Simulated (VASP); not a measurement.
# Ti3Hg (Pm-3n) in VASP: notebook

Runs on Ti3Hg. Level: r2SCAN. Tasks: single point.

Program: VASP 6.6.1. These are calculated values, not measurements. Logs are shortened: lines on timing, memory, paths and dates and some standing lists are left out, and cuts for length are marked.

**1. The cell of the first run**

The structure is cubic, space group Pm-3n (No. 223). The conventional cell has a = 5.239 Å, b = 5.239 Å, c = 5.239 Å, α = 90.00°, β = 90.00°, γ = 90.00°. Ti (site symmetry -4m2) has 10 Ti at 2.62 to 3.21 Å and 4 Hg at 2.93 Å within 3.5 Å. Within 3.9 Å of Hg (site symmetry m-3) lie 12 Ti at 2.93 Å.

**2. Single point, r2SCAN**

The input, POSCAR:

```
Ti3Hg
1.0
    5.2385336100      0.0000000000      0.0000000000
    0.0000000000      5.2385336100      0.0000000000
    0.0000000000      0.0000000000      5.2385336100
Ti Hg
6 2
Direct
    0.2500000000      0.0000000000      0.5000000000
    0.5000000000      0.7500000000      0.0000000000
    0.7500000000      0.0000000000      0.5000000000
    0.5000000000      0.2500000000      0.0000000000
    0.0000000000      0.5000000000      0.7500000000
    0.0000000000      0.5000000000      0.2500000000
    0.0000000000      0.0000000000      0.0000000000
    0.5000000000      0.5000000000      0.5000000000
```

The input, INCAR.step1:

```
PREC = Accurate
ENCUT = 520
ISMEAR = -1
SIGMA = 0.1
LREAL = False
LASPH = True
NELM = 60
NBANDS = 58
GGA = PE
ALGO = Normal
EDIFF = 1E-4
LWAVE = True
LCHARG = False
```

The input, INCAR.step2:

```
PREC = Accurate
ENCUT = 520
EDIFF = 1E-6
ISMEAR = -1
SIGMA = 0.1
LREAL = False
LASPH = True
NELM = 60
ALGO = Normal
ISIF = 2
LWAVE = False
LCHARG = True
METAGGA = R2SCAN
LMIXTAU = True
LELF = True
LVHAR = True
NBANDS = 58
ISTART = 1
```

The input, KPOINTS:

```
regular mesh
0
Gamma
  7 7 7
```

Potentials or basis: VASP PAW PBE potentials, release 64 (Ti_sv, Hg).

Started as:

```
$ cat potpaw_PBE.64/Ti_sv/POTCAR potpaw_PBE.64/Hg/POTCAR > POTCAR
$ cp INCAR.step1 INCAR
$ mpirun -np 1 vasp_std > vasp.out
$ cp INCAR.step2 INCAR
$ mpirun -np 1 vasp_std > vasp.out
```

OUTCAR:

```text
PREC = Accurate
   ENCUT = 520
   EDIFF = 1E-6
   ISMEAR = -1
   LREAL = False
   LASPH = True
   NELM = 60
   ISIF = 2
   METAGGA = R2SCAN
   ISTART = 1

 ion  position               nearest neighbor table
   1  0.250  0.000  0.500-   3 2.62   3 2.62   8 2.93   7 2.93   8 2.93   7 2.93
   2  0.500  0.750  0.000-   4 2.62   4 2.62   8 2.93   8 2.93   7 2.93   7 2.93
   3  0.750  0.000  0.500-   1 2.62   1 2.62   8 2.93   7 2.93   8 2.93   7 2.93
   4  0.500  0.250  0.000-   2 2.62   2 2.62   8 2.93   8 2.93   7 2.93   7 2.93
   5  0.000  0.500  0.750-   6 2.62   6 2.62   8 2.93   7 2.93   7 2.93   8 2.93
   6  0.000  0.500  0.250-   5 2.62   5 2.62   8 2.93   7 2.93   7 2.93   8 2.93
   7  0.000  0.000  0.000-   1 2.93   2 2.93   3 2.93   4 2.93   5 2.93   6 2.93   1 2.93   3 2.93
                             5 2.93   6 2.93   2 2.93   4 2.93
   8  0.500  0.500  0.500-   1 2.93   2 2.93   3 2.93   4 2.93   5 2.93   6 2.93   2 2.93   4 2.93
                             1 2.93   3 2.93   5 2.93   6 2.93

  LATTYP: Found a simple cubic cell.
 ALAT       =     5.2385336100

  Lattice vectors:

 A1 = (   5.2385336100,   0.0000000000,   0.0000000000)
 A2 = (   0.0000000000,   5.2385336100,   0.0000000000)
 A3 = (   0.0000000000,   0.0000000000,   5.2385336100)

Analysis of symmetry for initial positions (statically):
=====================================================================
 Subroutine PRICEL returns:
 Original cell was already a primitive cell.

 Routine SETGRP: Setting up the symmetry group for a
 simple cubic supercell.

 Subroutine GETGRP returns: Found 48 space group operations
 (whereof 24 operations were pure point group operations)
 out of a pool of 48 trial point group operations.

The static configuration has the point symmetry T_h .
 The point group associated with its full space group is O_h .

Analysis of symmetry for dynamics (positions and initial velocities):
=====================================================================
 Subroutine PRICEL returns:
 Original cell was already a primitive cell.

 Routine SETGRP: Setting up the symmetry group for a
 simple cubic supercell.

 Subroutine GETGRP returns: Found 48 space group operations
 (whereof 24 operations were pure point group operations)
 out of a pool of 48 trial point group operations.

The dynamic configuration has the point symmetry T_h .
 The point group associated with its full space group is O_h .

 Subroutine INISYM returns: Found 48 space group operations
 (whereof 24 operations are pure point group operations),
 and found     1 'primitive' translations

----------------------------------------------------------------------------------------

                                     Primitive cell

  volume of cell :     143.7571

  direct lattice vectors                    reciprocal lattice vectors
     5.238533610  0.000000000  0.000000000     0.190893115  0.000000000  0.000000000
     0.000000000  5.238533610  0.000000000     0.000000000  0.190893115  0.000000000
     0.000000000  0.000000000  5.238533610     0.000000000  0.000000000  0.190893115

  length of vectors
     5.238533610  5.238533610  5.238533610     0.190893115  0.190893115  0.190893115

  position of ions in fractional coordinates (direct lattice)
     0.250000000  0.000000000  0.500000000
     0.500000000  0.750000000  0.000000000
     0.750000000  0.000000000  0.500000000
     0.500000000  0.250000000  0.000000000
     0.000000000  0.500000000  0.750000000
     0.000000000  0.500000000  0.250000000
     0.000000000  0.000000000  0.000000000
     0.500000000  0.500000000  0.500000000

  ion indices of the primitive-cell ions
   primitive index   ion index
                 1           1
                 2           2
                 3           3
                 4           4
                 5           5
                 6           6
                 7           7
                 8           8

----------------------------------------------------------------------------------------

 KPOINTS: regular mesh

Automatic generation of k-mesh.
 Grid dimensions read from file:
 generate k-points for:    7    7    7

 Generating k-lattice:

  Cartesian coordinates                     Fractional coordinates (reciprocal lattice)
     0.027270445  0.000000000  0.000000000     0.142857143  0.000000000  0.000000000
     0.000000000  0.027270445  0.000000000     0.000000000  0.142857143  0.000000000
     0.000000000  0.000000000  0.027270445     0.000000000  0.000000000  0.142857143

  Length of vectors
     0.027270445  0.027270445  0.027270445

  Shift w.r.t. Gamma in fractional coordinates (k-lattice)
     0.000000000  0.000000000  0.000000000

 Subroutine IBZKPT returns following result:
 ===========================================

 Found     20 irreducible k-points:

 Following reciprocal coordinates:
            Coordinates               Weight
  0.000000  0.000000  0.000000      1.000000
  0.142857  0.000000  0.000000      6.000000
  0.285714  0.000000  0.000000      6.000000
  0.428571  0.000000  0.000000      6.000000
  0.142857  0.142857  0.000000     12.000000
  0.285714  0.142857  0.000000     24.000000
[... 12 lines left out ...]
  0.428571  0.428571  0.285714     24.000000
  0.428571  0.428571  0.428571      8.000000
   k-points           NKPTS =     20   k-points in BZ     NKDIM =     20   number of bands    NBANDS=     58
   number of dos      NEDOS =    301   number of ions     NIONS =      8
   total plane-waves  NPLWV =  64000
   dimension x,y,z NGX =    40 NGY =   40 NGZ =   40
   dimension x,y,z NGXF=    80 NGYF=   80 NGZF=   80
   ions per type =               6   2
   NGX,Y,Z   is equivalent  to a cutoff of  12.69, 12.69, 12.69 a.u.
   NGXF,Y,Z  is equivalent  to a cutoff of  25.39, 25.39, 25.39 a.u.
 SYSTEM =  unknown system
   PREC   = accura    normal or accurate (medium, high low for compatibility)
   ISTART =      1    job   : 0-new  1-cont  2-samecut
   ICHARG =      0    charge: 1-file 2-atom 10-const
   ISPIN  =      1    spin polarized calculation?
   LNONCOLLINEAR =      F non collinear calculations
   LSORBIT =      F    spin-orbit coupling
   LASPH  =      T    aspherical Exc in radial PAW
   ENCUT  =  520.0 eV  38.22 Ry    6.18 a.u.   9.74  9.74  9.74*2*pi/ulx,y,z
   NELM   =     60;   NELMIN=  2; NELMDL=  0     # of ELM steps
   EDIFF  = 0.1E-05   stopping-criterion for ELM
   LREAL  =      F    real-space projection
[... 7 lines left out ...]
   TEBEG  =    0.0;   TEEND  =   0.0 temperature during run
   PSTRESS=    0.0 pullay stress
   NELECT =      96.0000    total number of electrons
   NUPDOWN=      -1.0000    fix difference up-down
   EMIN   =  10.00;   EMAX   =-10.00  energy-range for DOS
   EFERMI =   0.00;   METHOD = LEGACY
   ISMEAR =    -1;   SIGMA  =   0.10  broadening in eV -4-tet -1-fermi 0-gaus
   EFERMI_NEDOS =   21; number of points for ismear=-14 and -15
   IALGO  =     38    algorithm
   IMIX   =      4    mixing-type and parameters
     AMIX     =   0.40;   BMIX     =  1.00
     AMIX_MAG =   1.60;   BMIX_MAG =  1.00
  volume/ion in A,a.u.               =      17.97       121.27
  Fermi-wavevector in a.u.,A,eV,Ry     =   1.430942  2.704089 27.859240  2.047596
  Thomas-Fermi vector in A             =   2.550733
   LORBIT       =      0    0 simple, 1 ext, 2 COOP (PROOUT), +10 PAW based schemes
   METAGGA = R2SCAN    functional components
   LHFCALC =     F    Hartree Fock is set to
   AEXX    =    0.0000 exact exchange contribution
   IVDW    =     0    specifies the selected vdW correction
   LEPSILON=     F    determine dielectric tensor
   LRPA    =     F    only Hartree local field effects (RPA)
 non-spin polarized calculation
  energy-cutoff  :      520.00
  volume of cell :      143.76
 maximum number of plane-waves:      3887
 NGX is ok and might be reduce to    40
   NGX = 19   NGY = 19   NGZ = 19

 number of electron      95.9999963 magnetization

 Free energy of the ion-electron system (eV)
  ---------------------------------------------------
  ext. energy  EPLUGINS =         0.00000000
  ---------------------------------------------------
  free energy    TOTEN  =      -177.62245449 eV

  energy without entropy =     -177.39025989  energy(sigma->0) =     -177.50635719

 E-fermi :   7.1931     XC(G=0): -12.5547

 val. band max:        7.1911620500   @ k =   0.4286   0.2857   0.0000
 cond. band min:       7.2155826191   @ k =   0.2857   0.2857   0.0000
 fundamental gap:      0.0244205692
 Fermi energy:         7.1930780433

 k-point     1 :       0.0000    0.0000    0.0000
  band No.  band energies     occupation
      1     -52.0208      2.00000
      2     -51.9822      2.00000
      3     -51.9822      2.00000
      4     -51.8617      2.00000
      5     -51.8617      2.00000
      6     -51.8617      2.00000
[... 50 lines left out ...]
     57       9.3941      0.00000
     58       9.9765      0.00000

 k-point     2 :       0.1429    0.0000    0.0000
  band No.  band energies     occupation
      1     -52.0175      2.00000
      2     -51.9835      2.00000
      3     -51.9776      2.00000
      4     -51.8682      2.00000
      5     -51.8616      2.00000
      6     -51.8616      2.00000
[... 50 lines left out ...]
     57       9.4187      0.00000
     58       9.8776      0.00000

 k-point     3 :       0.2857    0.0000    0.0000
  band No.  band energies     occupation
      1     -52.0098      2.00000
      2     -51.9876      2.00000
      3     -51.9634      2.00000
      4     -51.8864      2.00000
      5     -51.8617      2.00000
      6     -51.8617      2.00000
[... 972 lines left out ...]
      3     -51.9393      2.00000
      4     -51.9165      2.00000
      5     -51.9103      2.00000
      6     -51.8870      2.00000
[... 50 lines left out ...]
     57       8.8418      0.00000
     58       8.8489      0.00000

 k-point    20 :       0.4286    0.4286    0.4286
  band No.  band energies     occupation
      1     -51.9471      2.00000
      2     -51.9420      2.00000
      3     -51.9420      2.00000
      4     -51.9148      2.00000
      5     -51.9148      2.00000
      6     -51.9117      2.00000
[... 50 lines left out ...]
     57       8.6903      0.00000
     58       8.6903      0.00000

------------------------ aborting loop because EDIFF is reached ----------------------------------------

  FORCE on cell =-STRESS in cart. coord.  units (eV):
  Direction    XX          YY          ZZ          XY          YZ          ZX
  --------------------------------------------------------------------------------------
  -------------------------------------------------------------------------------------
  Total       -3.5947547     -3.5947547     -3.5947547     -0.0000000      0.0000000      0.0000000
  in kB      -40.0636617    -40.0636617    -40.0636617     -0.0000000      0.0000000      0.0000000
  external PRESSURE =     -40.0636617 kB  Pullay stress =       0.0000000 kB

 VOLUME and BASIS-vectors are now :
 -----------------------------------------------------------------------------
  energy-cutoff  :      520.00
  volume of cell :      143.76
      direct lattice vectors                 reciprocal lattice vectors
     5.238533610  0.000000000  0.000000000     0.190893115  0.000000000  0.000000000
     0.000000000  5.238533610  0.000000000     0.000000000  0.190893115  0.000000000
     0.000000000  0.000000000  5.238533610     0.000000000  0.000000000  0.190893115

 POSITION                                       TOTAL-FORCE (eV/Angst)
 -----------------------------------------------------------------------------------
      1.30963      0.00000      2.61927         0.000000     -0.000000     -0.000000
      2.61927      3.92890      0.00000        -0.000000      0.000000     -0.000000
      3.92890      0.00000      2.61927        -0.000000      0.000000      0.000000
      2.61927      1.30963      0.00000         0.000000     -0.000000      0.000000
      0.00000      2.61927      3.92890        -0.000000      0.000000      0.000000
      0.00000      2.61927      1.30963         0.000000     -0.000000      0.000000
      0.00000      0.00000      0.00000        -0.000000     -0.000000      0.000000
      2.61927      2.61927      2.61927        -0.000000     -0.000000      0.000000
 -----------------------------------------------------------------------------------
    total drift:                                0.000000     -0.000000      0.000000

  FREE ENERGIE OF THE ION-ELECTRON SYSTEM (eV)
  ---------------------------------------------------
  free  energy   TOTEN  =      -177.6224544901 eV

  energy  without entropy=     -177.3902598890  energy(sigma->0) =     -177.50635719
```

Wall time 20 min (1 thread of Intel Xeon 8259CL, shared host); peak memory 0.34 GiB.

What came out:

* Free energy: -177.6225 eV
* Pressure: -4.0 GPa
* Band gap on the k mesh: zero (bands 48 and 49 overlap by 0.29 eV)

Caveat: the cell stands under tension; the PAW data sets were made with another functional, which shifts forces and pressure a little; spin-orbit coupling is left out, which moves the levels of the heavy elements.

**3. Single point, r2SCAN**

This run uses another cell than the first one, of 18.32 Å³/atom.

POSCAR: that of step 2 with these lines changed.

```diff
@@ -2,5 +2,5 @@
 1.0
-    5.2385336100      0.0000000000      0.0000000000
-    0.0000000000      5.2385336100      0.0000000000
-    0.0000000000      0.0000000000      5.2385336100
+    5.2719009600      0.0000000000      0.0000000000
+    0.0000000000      5.2719009600      0.0000000000
+    0.0000000000      0.0000000000      5.2719009600
 Ti Hg
```

The input, INCAR.step1:

```
SYSTEM = Ti3Hg
  PREC = Accurate
  ENCUT = 520
  ISMEAR = -1
  SIGMA = 0.1
  LREAL = .False.
  LASPH = .True.
  NELM = 100
  NBANDS = 58
  GGA = PE
  ALGO = Normal
  EDIFF = 1E-4
  LWAVE = .True.
  LCHARG = .False.
```

The input, INCAR.step2:

```
SYSTEM = Ti3Hg
  PREC = Accurate
  ENCUT = 520
  EDIFF = 1E-6
  ISMEAR = -1
  SIGMA = 0.1
  LREAL = .False.
  LASPH = .True.
  NELM = 100
  ALGO = Normal
  ISIF = 2
  LWAVE = .False.
  LCHARG = .False.
  METAGGA = R2SCAN
  LMIXTAU = .True.
  NBANDS = 58
  ISTART = 1
```

The input, KPOINTS:

```
Automatic mesh
0
Gamma
  7 7 7
  0 0 0
```

Potentials or basis: VASP PAW PBE potentials, release 64 (Ti_sv, Hg).

Started as:

```
$ cat potpaw_PBE.64/Ti_sv/POTCAR potpaw_PBE.64/Hg/POTCAR > POTCAR
$ cp INCAR.step1 INCAR
$ mpirun -np 1 vasp_std > vasp.out
$ cp INCAR.step2 INCAR
$ mpirun -np 1 vasp_std > vasp.out
```

OUTCAR:

```text
SYSTEM = Ti3Hg
   PREC = Accurate
   ENCUT = 520
   EDIFF = 1E-6
   ISMEAR = -1
   LREAL = .False.
   LASPH = .True.
   NELM = 100
   ISIF = 2
   METAGGA = R2SCAN
   ISTART = 1

 ion  position               nearest neighbor table
   1  0.250  0.000  0.500-   3 2.64   3 2.64   8 2.95   7 2.95   8 2.95   7 2.95
   2  0.500  0.750  0.000-   4 2.64   4 2.64   8 2.95   8 2.95   7 2.95   7 2.95
   3  0.750  0.000  0.500-   1 2.64   1 2.64   8 2.95   7 2.95   8 2.95   7 2.95
   4  0.500  0.250  0.000-   2 2.64   2 2.64   8 2.95   8 2.95   7 2.95   7 2.95
   5  0.000  0.500  0.750-   6 2.64   6 2.64   8 2.95   7 2.95   7 2.95   8 2.95
   6  0.000  0.500  0.250-   5 2.64   5 2.64   8 2.95   7 2.95   7 2.95   8 2.95
[... 1432 lines left out ...]
  external PRESSURE =     -61.0873000 kB  Pullay stress =       0.0000000 kB

 VOLUME and BASIS-vectors are now :
 -----------------------------------------------------------------------------
  energy-cutoff  :      520.00
  volume of cell :      146.52
      direct lattice vectors                 reciprocal lattice vectors
     5.271900960  0.000000000  0.000000000     0.189684899  0.000000000  0.000000000
     0.000000000  5.271900960  0.000000000     0.000000000  0.189684899  0.000000000
     0.000000000  0.000000000  5.271900960     0.000000000  0.000000000  0.189684899

 POSITION                                       TOTAL-FORCE (eV/Angst)
 -----------------------------------------------------------------------------------
      1.31798      0.00000      2.63595         0.000000      0.000000      0.000000
      2.63595      3.95393      0.00000         0.000000      0.000000     -0.000000
      3.95393      0.00000      2.63595        -0.000000      0.000000     -0.000000
      2.63595      1.31798      0.00000        -0.000000     -0.000000      0.000000
      0.00000      2.63595      3.95393         0.000000     -0.000000      0.000000
      0.00000      2.63595      1.31798        -0.000000     -0.000000      0.000000
      0.00000      0.00000      0.00000        -0.000000     -0.000000      0.000000
      2.63595      2.63595      2.63595        -0.000000     -0.000000      0.000000
 -----------------------------------------------------------------------------------
    total drift:                                0.000000     -0.000000      0.000000

  FREE ENERGIE OF THE ION-ELECTRON SYSTEM (eV)
  ---------------------------------------------------
  free  energy   TOTEN  =      -177.5372302400 eV

  energy  without entropy=     -177.2985012638  energy(sigma->0) =     -177.41786575
```

It took 10 min on 1 thread of Intel Xeon 8259CL, shared host; peak memory 0.34 GiB.

Results:

```yaml
Free_energy: -177.5372 eV
Pressure: -6.1 GPa
Band_gap_on_the_k_mesh: zero (bands 48 and 49 overlap by 0.27 eV)
```

Caveat: the cell stands under tension; the PAW data sets were made with another functional, which shifts forces and pressure a little; spin-orbit coupling is left out, which moves the levels of the heavy elements.

The gap in the log of VASP goes by the Fermi energy; the results here count the filled bands.